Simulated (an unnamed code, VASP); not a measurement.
# Cross-check of BaZrO3 between VASP and the unnamed code, part 2 of 2

One calculation is typed for both programs; each brings its own data sets and cutoff. How far apart do they land?

VASP 6.6.1 and the unnamed code.

So far: The structure; VASP: relaxation of cell and atoms, PBEsol with D3(BJ).

## (3) the unnamed code: relaxation of cell and atoms, PBEsol with D3(BJ)

Level of this step: the unnamed code beside VASP: Kohn-Sham DFT, plane waves, PBEsol with D3(BJ) (unnamed code).

The unnamed code runs on its default PAW (the set named soft_2) files.

The same cell, functional, mesh and smearing now go to the unnamed code, which takes its cutoff from its data sets.

Contents of input.yaml:

```yaml
crystal:
  lattice:
    - [4.19134, 0.0, 0.0]
    - [0.0, 4.19134, 0.0]
    - [0.0, 0.0, 4.19134]
  atoms:
    - { symbol: Ba, position: [0.0, 0.0, 0.0] }
    - { symbol: Zr, position: [0.5, 0.5, 0.5] }
    - { symbol: O, position: [0.5, 0.5, 0.0] }
    - { symbol: O, position: [0.5, 0.0, 0.5] }
    - { symbol: O, position: [0.0, 0.5, 0.5] }
hamiltonian:
  xc: pbesol
  pseudopotentials: { kind: paw }
  dispersion: d3bj
kpoints:
  mp_grid: { grid: [6, 6, 6] }
scf:
  occupations: { method: gaussian, width: 0.03 }
relax:
  f_tol: 0.01
  max_steps: 60
  cell: { stress_tol: 0.05 }
output:
  forces: true
  stress: true
```

The run is started by

```sh
> dft run input.yaml --threads 4 --pin off --max-ram 9216MiB --backend cpu --events-out ev --progress --plain --runs-dir out
```

Numbers of over 12 decimals in the logs are rounded to 6 here.

The log of the run:

```text
Engine: dft, aarch64-unknown-linux-gnu
Pseudopotentials: kind: paw
Pseudopotential: Ba, paw, valence charge 10, recommended cutoff 420 eV (normal), Ba.paw
Pseudopotential: Zr, paw, valence charge 12, recommended cutoff 420 eV (normal), Zr.paw
Pseudopotential: O, paw, valence charge 6, recommended cutoff 420 eV (normal), O.paw
Functional definition: PBEsol
  exchange = pbesol_x
  correlation = pbesol_c
Crystal: 5 atoms, lattice volume = 73.631 Å³
Basis set: ecut = 420 eV, 1419 PW (Γ), exchange–correlation on 60×60×60 points (8 copies of the dense FFT grid, shifted against one another)
Bands: 25, of which v1, the nominal top of the filled ones, is band 20 counted from 1 (19 counted from 0)
Symmetry: 48 space group operations
Space group: Pm-3m (ITA 221), of the structure as read, at distance tolerance 4.2e-5 Å
k-points: 20 of 216
Non-local potential: Ba, projectors of the file, l = 0: 3, l = 1: 2, l = 2: 2, l = 3: 2
Non-local potential: Zr, projectors of the file, l = 0: 3, l = 1: 2, l = 2: 2, l = 3: 2
Non-local potential: O, projectors of the file, l = 0: 2, l = 1: 2, l = 2: 1
PAW form: soft (Blöchl's): semilocal exchange-correlation on the pseudo side does not see the compensation charge
PAW frozen core: Ba, regenerated for the run's functional, and the local potential with it (the file was generated under x = pbe(κ = 0.804, μ = 0.219515), c = pbe(β = 0.066725))
PAW frozen core: Zr, regenerated for the run's functional, and the local potential with it (the file was generated under x = pbe(κ = 0.804, μ = 0.219515), c = pbe(β = 0.066725))
PAW frozen core: O, regenerated for the run's functional, and the local potential with it (the file was generated under x = pbe(κ = 0.804, μ = 0.219515), c = pbe(β = 0.066725))
PAW one-centre angular grid: Ba, 194 points (default); XC on 64 Gauss nodes
PAW one-centre angular grid: Zr, 590 points (default); XC on 64 Gauss nodes
PAW one-centre angular grid: O, 110 points (default); XC on 64 Gauss nodes
Initial density: superposition of atomic densities (neutral atoms: chi_scale 0, normalization atom), corrected by the library's trained network
Initial wavefunctions: pseudopotential atomic-orbital guess
Functional: x = pbesol(κ = 0.804, μ = 0.123457), c = pbesol(β = 0.046)
SCF iter   1: F=—  HF=-11684.293155 eV  |F-HF|=—  |Δ(HF+E_count)|=         —  Δρ=1.59e-2  dr2=1.61e-1  ethr=1.77e-3  ⟨swp⟩=7.5  Hψ=2688  notcnv=0
preconditioner: auto → Resta (q_TF=auto, 2.464 Å⁻¹)  ε∞=3.8  [insulator: Δε(μ)=2.919 eV  Ē_g=15.977 eV  σ=0.030 eV  W_gap=1.00  n_scr=18 (ndim 8)  ℏωp=26.7 eV  f_vac=0.000  D(μ)=0.00/eV (n_scr^D=0)  ε∞_Penn≈3.8]
SCF iter   2: F=—  HF=-11684.256470 eV  |F-HF|=—  |Δ(HF+E_count)|=   3.67e-2  Δρ=4.89e-3  dr2=1.18e-2  ethr=4.03e-4  ⟨swp⟩=2.2  Hψ=1016  notcnv=0  defer=19
SCF iter   3: F=—  HF=-11684.253751 eV  |F-HF|=—  |Δ(HF+E_count)|=   2.72e-3  Δρ=1.16e-3  dr2=7.65e-4  ethr=2.96e-5  ⟨swp⟩=2.1  Hψ=843  notcnv=0  defer=20
SCF iter   4: F=—  HF=-11684.253740 eV  |F-HF|=—  |Δ(HF+E_count)|=   1.16e-5  Δρ=1.57e-4  dr2=9.98e-6  ethr=1.91e-6  ⟨swp⟩=2.1  Hψ=830  notcnv=0  defer=20
SCF iter   5: F=—  HF=-11684.253755 eV  |F-HF|=—  |Δ(HF+E_count)|=   1.49e-5  Δρ=4.04e-5  dr2=1.20e-6  ethr=2.49e-8  ⟨swp⟩=2.0  Hψ=878  notcnv=0  defer=20
SCF iter   6: F=-11684.253755 eV  HF=-11684.253755 eV  |F-HF|=7.08e-8  |Δ(HF+E_count)|=   6.93e-8  Δρ=1.01e-5  dr2=6.84e-8  ethr=2.50e-10  ⟨swp⟩=3.9  Hψ=2230  notcnv=0
SCF 1 converged in 6 iterations: F = -11684.253755 eV  dr2 = 6.84e-8
  greatest PAW one-centre occupation: 0.996 electrons in one spin orbital (limit 2), on the Zr atom at site 1 (counted from 0), in its partial waves of l = 0
relax step   1: F+E_penalty+E_count = -11684.25375465 eV  Δ(F+E_penalty+E_count) = +0.000e0 eV  max|allowed force component| = 1.546e-29 eV/Å  Δτ_max = 0.0000 Å  P = -4.104 GPa  Ω = 73.631 Å³  (6 SCF iters, dr2 threshold 1.00e-7 eV, accepted)
[...]
relax step   2: F+E_penalty+E_count = -11684.27950581 eV  Δ(F+E_penalty+E_count) = -2.575e-2 eV  max|allowed force component| = 4.397e-29 eV/Å  Δτ_max = 0.0000 Å  P = +2.438 GPa  Ω = 70.865 Å³  energy of the carried Pulay correction = +9.527e-3 eV  (5 SCF iters, dr2 threshold 5.00e-7 eV, accepted)
[...]
relax step   3: F+E_penalty+E_count = -11684.28326769 eV  Δ(F+E_penalty+E_count) = -3.762e-3 eV  max|allowed force component| = 4.365e-29 eV/Å  Δτ_max = 0.0000 Å  P = -0.092 GPa  Ω = 71.871 Å³  energy of the carried Pulay correction = +6.020e-3 eV  (5 SCF iters, dr2 threshold 5.00e-7 eV, accepted)
[...]
relax step   4: F+E_penalty+E_count = -11684.28340669 eV  Δ(F+E_penalty+E_count) = -1.390e-4 eV  max|allowed force component| = 2.388e-29 eV/Å  Δτ_max = 0.0000 Å  P = -0.002 GPa  Ω = 71.834 Å³  energy of the carried Pulay correction = +6.148e-3 eV  (4 SCF iters, dr2 threshold 2.11e-8 eV, accepted)
[...]
relax step   5: F+E_penalty+E_count = -11684.27816365 eV  Δ(F+E_penalty+E_count) = +5.243e-3 eV  max|allowed force component| = 3.850e-29 eV/Å  Δτ_max = 0.0000 Å  P = -0.136 GPa  Ω = 71.834 Å³  stress off target by 1.36e-1 GPa  SCF on the basis re-selected at this cell (its energy is not comparable with the rows above)  (5 SCF iters)
[...]
relax step   6: F+E_penalty+E_count = -11684.27837965 eV  Δ(F+E_penalty+E_count) = -2.160e-4 eV  max|allowed force component| = 3.166e-29 eV/Å  Δτ_max = 0.0000 Å  P = -0.001 GPa  Ω = 71.778 Å³  energy of the carried Pulay correction = +1.919e-4 eV  (4 SCF iters, dr2 threshold 4.65e-8 eV, accepted)
[...]
relax step   7: F+E_penalty+E_count = -11684.27818113 eV  Δ(F+E_penalty+E_count) = +1.985e-4 eV  max|allowed force component| = 5.564e-29 eV/Å  Δτ_max = 0.0000 Å  P = -0.004 GPa  Ω = 71.778 Å³  stress off target by 3.79e-3 GPa  SCF on the basis re-selected at this cell (its energy is not comparable with the rows above)  (5 SCF iters)
basis re-selected at this cell: Δ(F+E_penalty+E_count) = +1.985e-4 eV, ΔP = -0.003 GPa vs the last step (what re-selecting the basis moved, of the pressure what is left beyond the Pulay correction that the steps carried, after the strain that the cell walked since its last selection, with what the two solves' SCF thresholds leave and, on support functions, any second-order correction that the steps lacked; it is no m [...]
SCF converged after 5 iterations
Free energy (F): -11684.278181 eV
Harris-Foulkes:  -11684.278181 eV  (|F-HF|=0.00e0)
Internal energy: -11684.278181 eV  (E = F + TS)
E sigma→0 (E₀):  -11684.278181 eV
Fermi energy:    11.618080 eV
--- Per-component energies (eV) ---
  E_band       = -81.012965
  E_kinetic    = 1033.874728
  E_local      = -1908.688431  (includes V_loc(G=0)·N_el)
  E_nonlocal   = 279.989668
  E_hartree    = 675.236819
  E_xc         = -550.986431
  E_vxc        = -613.111460  (∫ρ·V_xc dr)
  E_paw        = -8496.084144  (= ΣΔE_a)
  E_vpaw       = -223.558614  (= ΣTr[D̂ρ^β])
  E_aug_tail   = 0.007485  (compensation charges beyond the density's cutoff)
  E_ewald      = -2716.753810
  E_disp       = -1.297083  (pairwise vdW)
  E_core_change = 0.423017  (= ΣΔE_core)
  E_smearing   = -0.000000  (= −TS)
  E_closure    = -0.000000  (closes the sum)
  Σ components = -11684.278181   (vs F -11684.278181, Δ=0.00e0)
--- Forces (eV/Å), atoms counted from 1 ---
  atom   1  Ba    -0.00000000     0.00000000     0.00000000
  atom   2  Zr     0.00000000    -0.00000000     0.00000000
  atom   3  O     -0.00000000    -0.00000000     0.00000000
  atom   4  O      0.00000000     0.00000000     0.00000000
  atom   5  O      0.00000000     0.00000000     0.00000000
  max |Σ_I F_I| component: 6.89e-29 eV/Å
--- Stress (GPa, compression-positive) ---
       -0.003787       0.000000       0.000000
        0.000000      -0.003787       0.000000
        0.000000       0.000000      -0.003787
  P = ⅓ Tr σ = -0.0038 GPa (-0.038 kbar)
--- Relaxed structure (5 steps of the walk, 5 accepted, 2 SCFs on fresh bases) ---
  F+E_penalty+E_count = -11684.27818113 eV   max|allowed force component| = 5.564e-29 eV/Å   (the final SCF, on the basis selected at the relaxed cell)
  cell:  # Å, volume = 71.7782 Å³
    - [4.155892, 0, 0]
    - [0, 4.155892, 0]
    - [0, 0, 4.155892]
  atoms:
    - { symbol: Ba, position: [0, 0, 0] }
    - { symbol: Zr, position: [0.500000, 0.500000, 0.500000] }
    - { symbol: O, position: [0.500000, 0.500000, 0] }
    - { symbol: O, position: [0.500000, 0, 0.500000] }
    - { symbol: O, position: [0, 0.500000, 0.500000] }
```

It took 4.8 s on 4 threads of Arm Neoverse V1, shared host; peak memory 0.4 GiB; 16 s of CPU time.

## (4) Side by side

Known differences besides the PAW data sets themselves: both relaxations stop at a tolerance, which leaves soft axes loose, and VASP keeps its plane-wave basis; the cutoff is 420 eV in the unnamed code and 520 eV in VASP; the unnamed code makes its cores anew for this functional, VASP keeps those of its PBE data sets; VASP leaves aspherical gradient terms in its spheres out (LASPH is not set), the unnamed code keeps them; the unnamed code adds a Pulay correction to the stress that steers its cell, VASP none. Total energies have different zeros and are not compared.

Compared:

```csv
quantity,unnamed code,VASP,difference
volume (Å³),71.78,72.32,-0.74 %
"edge a after relaxation, in the typed setting (Å)",4.156,4.166,-0.25 %
```

The walks stopped with 0.00 GPa left in the unnamed code and -0.01 GPa in VASP; each walk ends within a tolerance, so the volume difference is uncertain by about these residues over the bulk modulus, most in soft cells.

## (5) VASP: relaxation of cell and atoms, r2SCAN

The relaxed volume is the usual yardstick between codes: its relative difference is about their pressure difference at one cell divided by the bulk modulus.

Contents of INCAR:

```
SYSTEM = BaZrO3
PREC = Accurate
ENCUT = 520
EDIFF = 1E-07
NELM = 100
ISMEAR = 0
SIGMA = 0.03
LREAL = .FALSE.
ALGO = Normal
METAGGA = R2SCAN
LASPH = .TRUE.
NBANDS = 26
LORBIT = 11
LWAVE = .FALSE.
LCHARG = .FALSE.
KPAR = 4
IBRION = 2
NSW = 50
ISIF = 3
EDIFFG = -0.002
```

Contents of POSCAR:

```
BaZrO3
1.0
    4.1913400000      0.0000000000      0.0000000000
    0.0000000000      4.1913400000      0.0000000000
    0.0000000000      0.0000000000      4.1913400000
Ba Zr O
1 1 3
Direct
    0.0000000000      0.0000000000      0.0000000000
    0.5000000000      0.5000000000      0.5000000000
    0.5000000000      0.5000000000      0.0000000000
    0.5000000000      0.0000000000      0.5000000000
    0.0000000000      0.5000000000      0.5000000000
```

Contents of KPOINTS:

```
Automatic mesh
0
Gamma
6 6 6
0 0 0
```

PAW data sets: Ba_sv, Zr_sv and O (PBE family, release 64).

The run is started by

```sh
> mpirun -np 4 vasp_std
```

The log of the run:

```text
[banner, memory and clock lines left out]
running    4 mpi-ranks, on    1 nodes
[...]
[... a notice as in an earlier step ...]

 LDA part: xc-table for (None), standard interpolation
 POSCAR, INCAR and KPOINTS ok, starting setup
[...]
entering main loop
       N       E                     dE             d eps       ncg     rms          rms(c)
DAV:   1     0.277313571395E+03    0.27731E+03   -0.22788E+04  1040   0.156E+03
DAV:   2    -0.842788426389E+02   -0.36159E+03   -0.35330E+03  1292   0.382E+02
DAV:   3    -0.106544354507E+03   -0.22266E+02   -0.22206E+02  1730   0.894E+01
DAV:   4    -0.107187152782E+03   -0.64280E+00   -0.64142E+00  1446   0.119E+01
[...]
DAV:  16    -0.850963712812E+02    0.69323E-06   -0.62034E-07  1036   0.456E-03    0.340E-04
DAV:  17    -0.850963713937E+02   -0.11256E-06   -0.27583E-08   614   0.119E-03    0.209E-04
DAV:  18    -0.850963714209E+02   -0.27189E-07   -0.44024E-09   606   0.410E-04
   1 F= -.85096371E+02 E0= -.85096371E+02  d E =-.850964E+02
[...]
2 F= -.85091444E+02 E0= -.85091444E+02  d E =0.492748E-02
 trial-energy change:    0.004927  1 .order    0.004254   -0.045053    0.053561
 step:   0.4467(harm=  0.4569)  dis= 0.00000  next Energy=   -85.106375 (dE=-0.100E-01)
[...]
N       E                     dE             d eps       ncg     rms          rms(c)
DAV:   1    -0.851890095428E+02   -0.97566E-01   -0.28500E+00  1092   0.138E+01    0.298E+00
DAV:   2    -0.851208211469E+02    0.68188E-01   -0.30620E-01  1164   0.355E+00    0.112E+00
DAV:   3    -0.851066930690E+02    0.14128E-01   -0.30265E-02  1410   0.137E+00    0.258E-01
DAV:   4    -0.851057051636E+02    0.98791E-03   -0.10148E-02  1718   0.554E-01    0.224E-01
DAV:   5    -0.851060721202E+02   -0.36696E-03   -0.43272E-04  1454   0.144E-01    0.821E-02
DAV:   6    -0.851062787189E+02   -0.20660E-03   -0.57785E-04  1490   0.115E-01    0.212E-02
DAV:   7    -0.851062903623E+02   -0.11643E-04   -0.14736E-05  1240   0.270E-02    0.105E-02
DAV:   8    -0.851062971464E+02   -0.67842E-05   -0.34490E-06  1392   0.117E-02    0.153E-03
DAV:   9    -0.851062970468E+02    0.99605E-07   -0.19498E-07   912   0.289E-03
   3 F= -.85106297E+02 E0= -.85106297E+02  d E =-.992563E-02
[...]
reached required accuracy - stopping structural energy minimisation
```

From OUTCAR (step 5):

```text
  Total       -0.0038380     -0.0038380     -0.0038380     -0.0000000      0.0000000     -0.0000000
  in kB       -0.0821798     -0.0821798     -0.0821798     -0.0000000      0.0000000     -0.0000000
  external PRESSURE =      -0.0821798 kB  Pullay stress =       0.0000000 kB

 POSITION                                       TOTAL-FORCE (eV/Angst)
 -----------------------------------------------------------------------------------
      0.00000      0.00000      0.00000         0.000000      0.000000      0.000000
      2.10694      2.10694      2.10694        -0.000000     -0.000000      0.000000
      2.10694      2.10694      0.00000         0.000000      0.000000      0.000000
      2.10694     -0.00000      2.10694        -0.000000     -0.000000      0.000000
     -0.00000      2.10694      2.10694        -0.000000     -0.000000      0.000000
 -----------------------------------------------------------------------------------
    total drift:                                0.000000     -0.000000     -0.000000

  FREE ENERGIE OF THE ION-ELECTRON SYSTEM (eV)
  ---------------------------------------------------
  free  energy   TOTEN  =       -85.1062970468 eV

  energy  without entropy=      -85.1062970468  energy(sigma->0) =      -85.10629705

[... 2 parts as in an earlier step ...]

[... 2 further parts left out ...]
[key lines of the parts left out:]
E-fermi :   3.6379
```

## (6) the unnamed code: relaxation of cell and atoms, r2SCAN

The same cell, functional, mesh and smearing now go to the unnamed code, which takes its cutoff from its data sets.

Changes to input.yaml since step 3:

```diff
@@ -12,5 +12,4 @@
 hamiltonian:
-  xc: pbesol
+  xc: r2scan
   pseudopotentials: { kind: paw }
-  dispersion: d3bj
 kpoints:
@@ -26 +25,5 @@
   stress: true
+  write_density: true
+  write_potential: true
+  elf: true
+  volumetric_format: npy
```

The run is started by

```sh
> dft run input.yaml --threads 4 --pin off --max-ram 9216MiB --backend cpu --events-out ev --progress --plain --runs-dir out
```

The log of the run:

```text
[...]
Crystal: 5 atoms, lattice volume = 73.631 Å³
Basis set: ecut = 500 eV, 1863 PW (Γ), exchange–correlation on 128×128×128 points (64 copies of the dense FFT grid, shifted against one another)
Bands: 25, of which v1, the nominal top of the filled ones, is band 20 counted from 1 (19 counted from 0)
Symmetry: 48 space group operations
[...]
k-points: 20 of 216
[...]
--- Relaxed structure (3 steps of the walk, 3 accepted, 1 SCFs on fresh bases) ---
[...]
cell:  # Å, volume = 74.3622 Å³
    - [4.205176, 0, 0]
    - [0, 4.205176, 0.0]
    - [0, 0.0, 4.205176]
  atoms:
    - { symbol: Ba, position: [0, 0, 0] }
    - { symbol: Zr, position: [0.5, 0.5, 0.5] }
    - { symbol: O, position: [0.5, 0.5, 0] }
    - { symbol: O, position: [0.5, 0, 0.5] }
    - { symbol: O, position: [0, 0.5, 0.5] }
[key lines of the parts left out:]
SCF converged after 6 iterations
Free energy (F): -11875.423710 eV
Fermi energy:    11.259277 eV
P = ⅓ Tr σ = -0.0150 GPa (-0.150 kbar)
```

Run time: 7 s. Hardware: 4 threads; peak memory 0.57 GiB.

## (7) Differences

What differs besides the data sets and the points named for the pairs above, as far as they apply: VASP keeps PBE cores, the unnamed code makes them for the functional; the cutoff is 500 eV in the unnamed code and 520 eV in VASP. Total energies have different zeros and are not compared.

Compared:

```csv
quantity,unnamed code,VASP,difference
volume (Å³),74.36,74.82,-0.62 %
"edge a after relaxation, in the typed setting (Å)",4.205,4.214,-0.21 %
```

The walks stopped with -0.02 GPa left in the unnamed code and -0.01 GPa in VASP; each walk ends within a tolerance, so the volume difference is uncertain by about these residues over the bulk modulus, most in soft cells.

## (8) What came out

| Item | Value |
| --- | --- |
| difference in volume (relaxation of cell and atoms, PBEsol with D3(BJ)) | -0.74 % |
| difference in volume (relaxation of cell and atoms, r2SCAN) | -0.62 % |

**Reading.** The difference in volume is -0.74 % (relaxation of cell and atoms, PBEsol with D3(BJ)), within the 1.2 % picked in this series as the mark of a large difference, as far as the stopping tolerances let one tell. Differences of this kind measure data sets and numerical settings, not the functional's error against experiment.

[Lines on the potential files, build, host, timing and source positions are cut from VASP's logs without a mark.]

[Logs are printed without paths, hosts, clocks, repeated set-up lines and the standing remarks that a program may print on its own settings, such as how far it seeks lower states.]

[Hosts, paths, dates, database ids (printed as entryN), source tags and the programs' standing remarks are cut or masked in the printed files.]
